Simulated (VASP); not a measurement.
# Cu3Pt (Pm-3m) in VASP: a series of runs

The runs below take Cu3Pt through single point, relaxation of cell and atoms, with r2SCAN.

All numbers are computed with VASP 6.6.1; they aren't measurements. Logs are shortened: lines on timing, memory, paths and dates and some standing lists are left out, and cuts for length are marked.

## Step 1: The cell of the first run

The structure is cubic, space group Pm-3m (No. 221). Conventional cell: a = 3.735 Å, b = 3.735 Å, c = 3.735 Å, α = 90.00°, β = 90.00°, γ = 90.00°. Within 3.5 Å of Cu (site symmetry 4/mmm) lie 8 Cu at 2.64 Å and 4 Pt at 2.64 Å. Within 3.5 Å of Pt (site symmetry m-3m) lie 12 Cu at 2.64 Å.

## Step 2: Single point, r2SCAN

File POSCAR:

```
Cu3Pt
1.0
    3.7345610000      0.0000000000      0.0000000000
    0.0000000000      3.7345610000      0.0000000000
    0.0000000000      0.0000000000      3.7345610000
Cu Pt
3 1
Direct
    0.0000000000      0.5000000000      0.5000000000
    0.5000000000      0.0000000000      0.5000000000
    0.5000000000      0.5000000000      0.0000000000
    0.0000000000      0.0000000000      0.0000000000
```

File INCAR.step1:

```
PREC = Accurate ; ENCUT = 520
ISMEAR = -1 ; SIGMA = 0.1
LREAL = False ; LASPH = True
NELM = 100 ; NBANDS = 30
GGA = PE ; ALGO = Normal
EDIFF = 1E-4 ; LWAVE = True
LCHARG = False
```

File INCAR.step2:

```
PREC = Accurate ; ENCUT = 520
EDIFF = 1E-6 ; ISMEAR = -1
SIGMA = 0.1 ; LREAL = False
LASPH = True ; NELM = 100
ALGO = Normal ; ISIF = 2
LWAVE = False ; LCHARG = False
METAGGA = R2SCAN ; LMIXTAU = True
NBANDS = 30 ; ISTART = 1
```

File KPOINTS:

```
regular mesh
0
Gamma
  9 9 9
```

Potentials or basis: VASP PAW PBE potentials, release 64 (Cu, Pt).

Command:

```bash
cat potpaw_PBE.64/Cu/POTCAR potpaw_PBE.64/Pt/POTCAR > POTCAR
cp INCAR.step1 INCAR
mpirun -np 1 vasp_std > vasp.out
cp INCAR.step2 INCAR
mpirun -np 1 vasp_std > vasp.out
```

OUTCAR:

```text
PREC = Accurate
   ENCUT = 520
   EDIFF = 1E-6
   ISMEAR = -1
   LREAL = False
   LASPH = True
   NELM = 100
   ISIF = 2
   METAGGA = R2SCAN
   ISTART = 1

 ion  position               nearest neighbor table
   1  0.000  0.500  0.500-   2 2.64   3 2.64   4 2.64   3 2.64   4 2.64   2 2.64   4 2.64   4 2.64
                             2 2.64   3 2.64   3 2.64   2 2.64
   2  0.500  0.000  0.500-   1 2.64   3 2.64   4 2.64   3 2.64   4 2.64   1 2.64   3 2.64   3 2.64
                             1 2.64   4 2.64   4 2.64   1 2.64
   3  0.500  0.500  0.000-   1 2.64   2 2.64   4 2.64   1 2.64   2 2.64   2 2.64   4 2.64   2 2.64
                             1 2.64   4 2.64   1 2.64   4 2.64
   4  0.000  0.000  0.000-   1 2.64   2 2.64   3 2.64   1 2.64   2 2.64   1 2.64   3 2.64   1 2.64
                             2 2.64   3 2.64   2 2.64   3 2.64

  LATTYP: Found a simple cubic cell.
 ALAT       =     3.7345610000

  Lattice vectors:

 A1 = (   3.7345610000,   0.0000000000,   0.0000000000)
 A2 = (   0.0000000000,   3.7345610000,   0.0000000000)
 A3 = (   0.0000000000,   0.0000000000,   3.7345610000)

Analysis of symmetry for initial positions (statically):
=====================================================================
 Subroutine PRICEL returns:
 Original cell was already a primitive cell.

 Routine SETGRP: Setting up the symmetry group for a
 simple cubic supercell.

 Subroutine GETGRP returns: Found 48 space group operations
 (whereof 48 operations were pure point group operations)
 out of a pool of 48 trial point group operations.

The static configuration has the point symmetry O_h .

Analysis of symmetry for dynamics (positions and initial velocities):
=====================================================================
 Subroutine PRICEL returns:
 Original cell was already a primitive cell.

 Routine SETGRP: Setting up the symmetry group for a
 simple cubic supercell.

 Subroutine GETGRP returns: Found 48 space group operations
 (whereof 48 operations were pure point group operations)
 out of a pool of 48 trial point group operations.

The dynamic configuration has the point symmetry O_h .

 Subroutine INISYM returns: Found 48 space group operations
 (whereof 48 operations are pure point group operations),
 and found     1 'primitive' translations

----------------------------------------------------------------------------------------

                                     Primitive cell

  volume of cell :      52.0857

  direct lattice vectors                    reciprocal lattice vectors
     3.734561000  0.000000000  0.000000000     0.267769090  0.000000000  0.000000000
[... 93 lines left out ...]
   NSW    =      0    number of steps for IOM
   IBRION =     -1    ionic relax: 0-MD 1-quasi-New 2-CG
   NFREE  =      0    steps in history (QN), initial steepest desc. (CG)
   ISIF   =      2    stress and relaxation
   ISYM   =      2    0-nonsym 1-usesym 2-fastsym
   POTIM  = 0.5000    time-step for ionic-motion
   TEBEG  =    0.0;   TEEND  =   0.0 temperature during run
   PSTRESS=    0.0 pullay stress
   NELECT =      43.0000    total number of electrons
   NUPDOWN=      -1.0000    fix difference up-down
   EMIN   =  10.00;   EMAX   =-10.00  energy-range for DOS
   EFERMI =   0.00;   METHOD = LEGACY
   ISMEAR =    -1;   SIGMA  =   0.10  broadening in eV -4-tet -1-fermi 0-gaus
   EFERMI_NEDOS =   21; number of points for ismear=-14 and -15
   IALGO  =     38    algorithm
   IMIX   =      4    mixing-type and parameters
     AMIX     =   0.40;   BMIX     =  1.00
     AMIX_MAG =   1.60;   BMIX_MAG =  1.00
  volume/ion in A,a.u.               =      13.02        87.87
  Fermi-wavevector in a.u.,A,eV,Ry     =   1.535765  2.902175 32.090348  2.358574
  Thomas-Fermi vector in A             =   2.642508
   LORBIT       =      0    0 simple, 1 ext, 2 COOP (PROOUT), +10 PAW based schemes
   METAGGA = R2SCAN    functional components
   LHFCALC =     F    Hartree Fock is set to
   AEXX    =    0.0000 exact exchange contribution
   IVDW    =     0    specifies the selected vdW correction
   LEPSILON=     F    determine dielectric tensor
   LRPA    =     F    only Hartree local field effects (RPA)
 non-spin polarized calculation
  energy-cutoff  :      520.00
  volume of cell :       52.09
 maximum number of plane-waves:      1418
 NGX is ok and might be reduce to    28
   NGX = 13   NGY = 13   NGZ = 13

 number of electron      43.0000070 magnetization

 Free energy of the ion-electron system (eV)
  ---------------------------------------------------
  ext. energy  EPLUGINS =         0.00000000
  ---------------------------------------------------
  free energy    TOTEN  =       -84.61004821 eV

  energy without entropy =      -84.55754535  energy(sigma->0) =      -84.58379678

 E-fermi :   7.7395     XC(G=0): -13.7463

 val. band max:        7.7252552903   @ k =   0.4444   0.4444   0.1111
 cond. band min:       7.7684963974   @ k =   0.3333   0.2222   0.0000
 fundamental gap:      0.0432411071
 Fermi energy:         7.7394747134

 k-point     1 :       0.0000    0.0000    0.0000
  band No.  band energies     occupation
      1      -1.5617      2.00000
      2       2.2871      2.00000
      3       2.2871      2.00000
      4       3.1335      2.00000
      5       3.1335      2.00000
      6       3.1335      2.00000
[... 781 lines left out ...]
     29      20.1671      0.00000
     30      20.8790      0.00000

 [... further k-points ...]

------------------------ aborting loop because EDIFF is reached ----------------------------------------

  FORCE on cell =-STRESS in cart. coord.  units (eV):
  Direction    XX          YY          ZZ          XY          YZ          ZX
  --------------------------------------------------------------------------------------
  -------------------------------------------------------------------------------------
  Total       -2.0114674     -2.0114674     -2.0114674      0.0000000      0.0000000      0.0000000
  in kB      -61.8735311    -61.8735311    -61.8735311      0.0000000      0.0000000      0.0000000
  external PRESSURE =     -61.8735311 kB  Pullay stress =       0.0000000 kB

 VOLUME and BASIS-vectors are now :
 -----------------------------------------------------------------------------
  energy-cutoff  :      520.00
  volume of cell :       52.09
      direct lattice vectors                 reciprocal lattice vectors
     3.734561000  0.000000000  0.000000000     0.267769090  0.000000000  0.000000000
     0.000000000  3.734561000  0.000000000     0.000000000  0.267769090  0.000000000
     0.000000000  0.000000000  3.734561000     0.000000000  0.000000000  0.267769090

 POSITION                                       TOTAL-FORCE (eV/Angst)
 -----------------------------------------------------------------------------------
      0.00000      1.86728      1.86728         0.000000      0.000000      0.000000
      1.86728      0.00000      1.86728         0.000000      0.000000      0.000000
      1.86728      1.86728      0.00000         0.000000      0.000000      0.000000
      0.00000      0.00000      0.00000         0.000000      0.000000      0.000000
 -----------------------------------------------------------------------------------
    total drift:                                0.000000      0.000000      0.000000

  FREE ENERGIE OF THE ION-ELECTRON SYSTEM (eV)
  ---------------------------------------------------
  free  energy   TOTEN  =       -84.6100482071 eV

  energy  without entropy=      -84.5575453466  energy(sigma->0) =      -84.58379678
```

OUTCAR.step1:

```text
PREC = Accurate
   ENCUT = 520
   ISMEAR = -1
   LREAL = False
   LASPH = True
   NELM = 100
[... 1023 lines left out ...]
      1.86728      0.00000      1.86728         0.000000      0.000000      0.000000
      1.86728      1.86728      0.00000         0.000000      0.000000      0.000000
      0.00000      0.00000      0.00000         0.000000      0.000000      0.000000
 -----------------------------------------------------------------------------------
    total drift:                                0.000000      0.000000      0.000000

  FREE ENERGIE OF THE ION-ELECTRON SYSTEM (eV)
  ---------------------------------------------------
  free  energy   TOTEN  =       -17.8604372636 eV

  energy  without entropy=      -17.8028905904  energy(sigma->0) =      -17.83166393
```

Run time: 96 s. Hardware: 1 thread of Intel Xeon 6975P-C (Granite Rapids), shared host; peak memory 0.19 GiB.

What came out:

```
Free energy            : -84.6100 eV
Pressure               : -6.2 GPa
Band gap on the k mesh : zero (an odd number of electrons rules out a gap without spin polarisation)
```

Levels at points of the mesh, in eV from the Fermi level:
```csv
k point,band 17,band 18,band 19,band 20,band 21,band 22,band 23,band 24,band 25,band 26
"(0.00, 0.00, 0.00)",-0.77,-0.77,-0.17,-0.17,-0.17,2.04,2.04,2.04,7.27,9.16
```

Caveat: the cell stands under tension; the PAW data sets were made with another functional, which shifts forces and pressure a little; spin-orbit coupling is left out, which moves the levels of the heavy elements.

## Step 3: Single point, r2SCAN

This run uses another cell than the first one, of 13.27 Å³/atom.

File POSCAR:

```
Cu3Pt
1.0
    3.7583486500      0.0000000000      0.0000000000
    0.0000000000      3.7583486500      0.0000000000
    0.0000000000      0.0000000000      3.7583486500
Cu Pt
3 1
Direct
    0.0000000000      0.5000000000      0.5000000000
    0.5000000000      0.0000000000      0.5000000000
    0.5000000000      0.5000000000      0.0000000000
    0.0000000000      0.0000000000      0.0000000000
```

File INCAR.step1:

```
PREC     = Accurate       # precision mode
ENCUT    = 520            # plane-wave cutoff, eV
ISMEAR   = -1             # smearing method
SIGMA    = 0.1            # smearing width, eV
LREAL    = F              # projectors in reciprocal space
LASPH    = T              # aspherical terms in the spheres
NELM     = 100            # most SCF steps
NBANDS   = 30             # bands
GGA      = PE             # functional
ALGO     = Normal         # electronic algorithm
EDIFF    = 1E-4           # SCF threshold, eV
LWAVE    = T              # write WAVECAR
LCHARG   = F              # write CHGCAR
```

File INCAR.step2:

```
PREC     = Accurate       # precision mode
ENCUT    = 520            # plane-wave cutoff, eV
EDIFF    = 1E-6           # SCF threshold, eV
ISMEAR   = -1             # smearing method
SIGMA    = 0.1            # smearing width, eV
LREAL    = F              # projectors in reciprocal space
LASPH    = T              # aspherical terms in the spheres
NELM     = 100            # most SCF steps
ALGO     = Normal         # electronic algorithm
ISIF     = 2              # what is computed and relaxed
LWAVE    = F              # write WAVECAR
LCHARG   = F              # write CHGCAR
METAGGA  = R2SCAN         # meta-GGA
LMIXTAU  = T            
NBANDS   = 30             # bands
ISTART   = 1
```

KPOINTS is that of step 2.

Potentials or basis: VASP PAW PBE potentials, release 64 (Cu, Pt).

Command:

```bash
cat potpaw_PBE.64/Cu/POTCAR potpaw_PBE.64/Pt/POTCAR > POTCAR
cp INCAR.step1 INCAR
mpirun -np 1 vasp_std > vasp.out
cp INCAR.step2 INCAR
mpirun -np 1 vasp_std > vasp.out
```

OUTCAR:

```text
PREC = Accurate
   ENCUT = 520
   EDIFF = 1E-6
   ISMEAR = -1
   LREAL = F
   LASPH = T
   NELM = 100
   ISIF = 2
   METAGGA = R2SCAN
   ISTART = 1

 ion  position               nearest neighbor table
   1  0.000  0.500  0.500-   2 2.66   3 2.66   4 2.66   3 2.66   4 2.66   2 2.66   4 2.66   4 2.66
                             2 2.66   3 2.66   3 2.66   2 2.66
   2  0.500  0.000  0.500-   1 2.66   3 2.66   4 2.66   3 2.66   4 2.66   1 2.66   3 2.66   3 2.66
                             1 2.66   4 2.66   4 2.66   1 2.66
   3  0.500  0.500  0.000-   1 2.66   2 2.66   4 2.66   1 2.66   2 2.66   2 2.66   4 2.66   2 2.66
                             1 2.66   4 2.66   1 2.66   4 2.66
   4  0.000  0.000  0.000-   1 2.66   2 2.66   3 2.66   1 2.66   2 2.66   1 2.66   3 2.66   1 2.66
                             2 2.66   3 2.66   2 2.66   3 2.66

  LATTYP: Found a simple cubic cell.
 ALAT       =     3.7583486500

  Lattice vectors:

 A1 = (   3.7583486500,   0.0000000000,   0.0000000000)
 A2 = (   0.0000000000,   3.7583486500,   0.0000000000)
 A3 = (   0.0000000000,   0.0000000000,   3.7583486500)

Analysis of symmetry for initial positions (statically):
=====================================================================
 Subroutine PRICEL returns:
 Original cell was already a primitive cell.

 Routine SETGRP: Setting up the symmetry group for a
 simple cubic supercell.

 Subroutine GETGRP returns: Found 48 space group operations
 (whereof 48 operations were pure point group operations)
 out of a pool of 48 trial point group operations.

The static configuration has the point symmetry O_h .

Analysis of symmetry for dynamics (positions and initial velocities):
=====================================================================
 Subroutine PRICEL returns:
 Original cell was already a primitive cell.

 Routine SETGRP: Setting up the symmetry group for a
 simple cubic supercell.

[... 126 lines left out ...]
   IMIX   =      4    mixing-type and parameters
     AMIX     =   0.40;   BMIX     =  1.00
     AMIX_MAG =   1.60;   BMIX_MAG =  1.00
  volume/ion in A,a.u.               =      13.27        89.56
  Fermi-wavevector in a.u.,A,eV,Ry     =   1.526045  2.883806 31.685416  2.328812
  Thomas-Fermi vector in A             =   2.634132
   LORBIT       =      0    0 simple, 1 ext, 2 COOP (PROOUT), +10 PAW based schemes
   METAGGA = R2SCAN    functional components
   LHFCALC =     F    Hartree Fock is set to
   AEXX    =    0.0000 exact exchange contribution
   IVDW    =     0    specifies the selected vdW correction
   LEPSILON=     F    determine dielectric tensor
   LRPA    =     F    only Hartree local field effects (RPA)
 non-spin polarized calculation
  energy-cutoff  :      520.00
  volume of cell :       53.09
 maximum number of plane-waves:      1443
 NGX is ok and might be reduce to    28
   NGX = 13   NGY = 13   NGZ = 13

 number of electron      43.0000021 magnetization

 Free energy of the ion-electron system (eV)
  ---------------------------------------------------
  ext. energy  EPLUGINS =         0.00000000
  ---------------------------------------------------
  free energy    TOTEN  =       -84.56292551 eV

  energy without entropy =      -84.51078734  energy(sigma->0) =      -84.53685642

 E-fermi :   7.4866     XC(G=0): -13.6155

 val. band max:        7.4692520221   @ k =   0.4444   0.4444   0.1111
 cond. band min:       7.5114315512   @ k =   0.3333   0.2222   0.0000
 fundamental gap:      0.0421795291
 Fermi energy:         7.4866396580

 k-point     1 :       0.0000    0.0000    0.0000
  band No.  band energies     occupation
      1      -1.6542      2.00000
      2       2.1776      2.00000
      3       2.1776      2.00000
      4       2.9987      2.00000
      5       2.9987      2.00000
      6       2.9987      2.00000
[... 781 lines left out ...]
     29      19.7419      0.00000
     30      20.4548      0.00000

 [... further k-points ...]

------------------------ aborting loop because EDIFF is reached ----------------------------------------

  FORCE on cell =-STRESS in cart. coord.  units (eV):
  Direction    XX          YY          ZZ          XY          YZ          ZX
  --------------------------------------------------------------------------------------
  -------------------------------------------------------------------------------------
  Total       -3.0021116     -3.0021116     -3.0021116      0.0000000      0.0000000     -0.0000000
  in kB      -90.6037587    -90.6037587    -90.6037587      0.0000000      0.0000000     -0.0000000
  external PRESSURE =     -90.6037587 kB  Pullay stress =       0.0000000 kB

 VOLUME and BASIS-vectors are now :
 -----------------------------------------------------------------------------
  energy-cutoff  :      520.00
  volume of cell :       53.09
      direct lattice vectors                 reciprocal lattice vectors
     3.758348650  0.000000000  0.000000000     0.266074304  0.000000000  0.000000000
     0.000000000  3.758348650  0.000000000     0.000000000  0.266074304  0.000000000
     0.000000000  0.000000000  3.758348650     0.000000000  0.000000000  0.266074304

 POSITION                                       TOTAL-FORCE (eV/Angst)
 -----------------------------------------------------------------------------------
      0.00000      1.87917      1.87917         0.000000      0.000000      0.000000
      1.87917      0.00000      1.87917         0.000000      0.000000      0.000000
      1.87917      1.87917      0.00000         0.000000      0.000000      0.000000
      0.00000      0.00000      0.00000         0.000000      0.000000      0.000000
 -----------------------------------------------------------------------------------
    total drift:                                0.000000      0.000000      0.000000

  FREE ENERGIE OF THE ION-ELECTRON SYSTEM (eV)
  ---------------------------------------------------
  free  energy   TOTEN  =       -84.5629255094 eV

  energy  without entropy=      -84.5107873354  energy(sigma->0) =      -84.53685642
```

OUTCAR.step1:

```text
PREC = Accurate
   ENCUT = 520
   ISMEAR = -1
   LREAL = F
   LASPH = T
[... 1023 lines left out ...]
      0.00000      1.87917      1.87917         0.000000      0.000000      0.000000
      1.87917      0.00000      1.87917         0.000000      0.000000      0.000000
      1.87917      1.87917      0.00000         0.000000      0.000000      0.000000
      0.00000      0.00000      0.00000         0.000000      0.000000      0.000000
 -----------------------------------------------------------------------------------
    total drift:                                0.000000      0.000000      0.000000

  FREE ENERGIE OF THE ION-ELECTRON SYSTEM (eV)
  ---------------------------------------------------
  free  energy   TOTEN  =       -17.8481915885 eV

  energy  without entropy=      -17.7909007739  energy(sigma->0) =      -17.81954618
```

OSZICAR.step1:

```text
N       E                     dE             d eps       ncg     rms          rms(c)
DAV:   1     0.344320691426E+03    0.34432E+03   -0.19249E+04  2266   0.227E+03
DAV:   2     0.129942745557E+02   -0.33133E+03   -0.31322E+03  2106   0.398E+02
DAV:   3    -0.200025211428E+02   -0.32997E+02   -0.31153E+02  2342   0.155E+02
DAV:   4    -0.209159997942E+02   -0.91348E+00   -0.91049E+00  2884   0.317E+01
DAV:   5    -0.209317164015E+02   -0.15717E-01   -0.15714E-01  3138   0.310E+00    0.172E+01
DAV:   6    -0.210811591377E+02   -0.14944E+00   -0.32069E+01  2376   0.152E+02    0.121E+01
DAV:   7    -0.179132512970E+02    0.31679E+01   -0.14325E+01  2718   0.874E+01    0.317E+00
DAV:   8    -0.178678591409E+02    0.45392E-01   -0.58427E-01  2762   0.665E+00    0.169E+00
DAV:   9    -0.178508805737E+02    0.16979E-01   -0.47234E-02  2982   0.213E+00    0.472E-01
DAV:  10    -0.178484249119E+02    0.24557E-02   -0.10084E-02  2870   0.114E+00    0.166E-01
DAV:  11    -0.178482687630E+02    0.15615E-03   -0.97642E-04  2770   0.810E-01    0.971E-02
DAV:  12    -0.178481915885E+02    0.77174E-04   -0.62347E-04  2254   0.280E-01
   1 F= -.17848192E+02 E0= -.17819546E+02  d E =-.572908E-01
```

Run time: 1.8 min. Hardware: 1 thread of Intel Xeon 6975P-C (Granite Rapids), shared host; peak memory 0.19 GiB.

Results:

```yaml
Free_energy: -84.5629 eV
Pressure: -9.1 GPa
Band_gap_on_the_k_mesh: zero (an odd number of electrons rules out a gap without spin polarisation)
```

Caveat: the cell stands under tension; the PAW data sets were made with another functional, which shifts forces and pressure a little; spin-orbit coupling is left out, which moves the levels of the heavy elements.

(Part 1 of 2 ends here.)
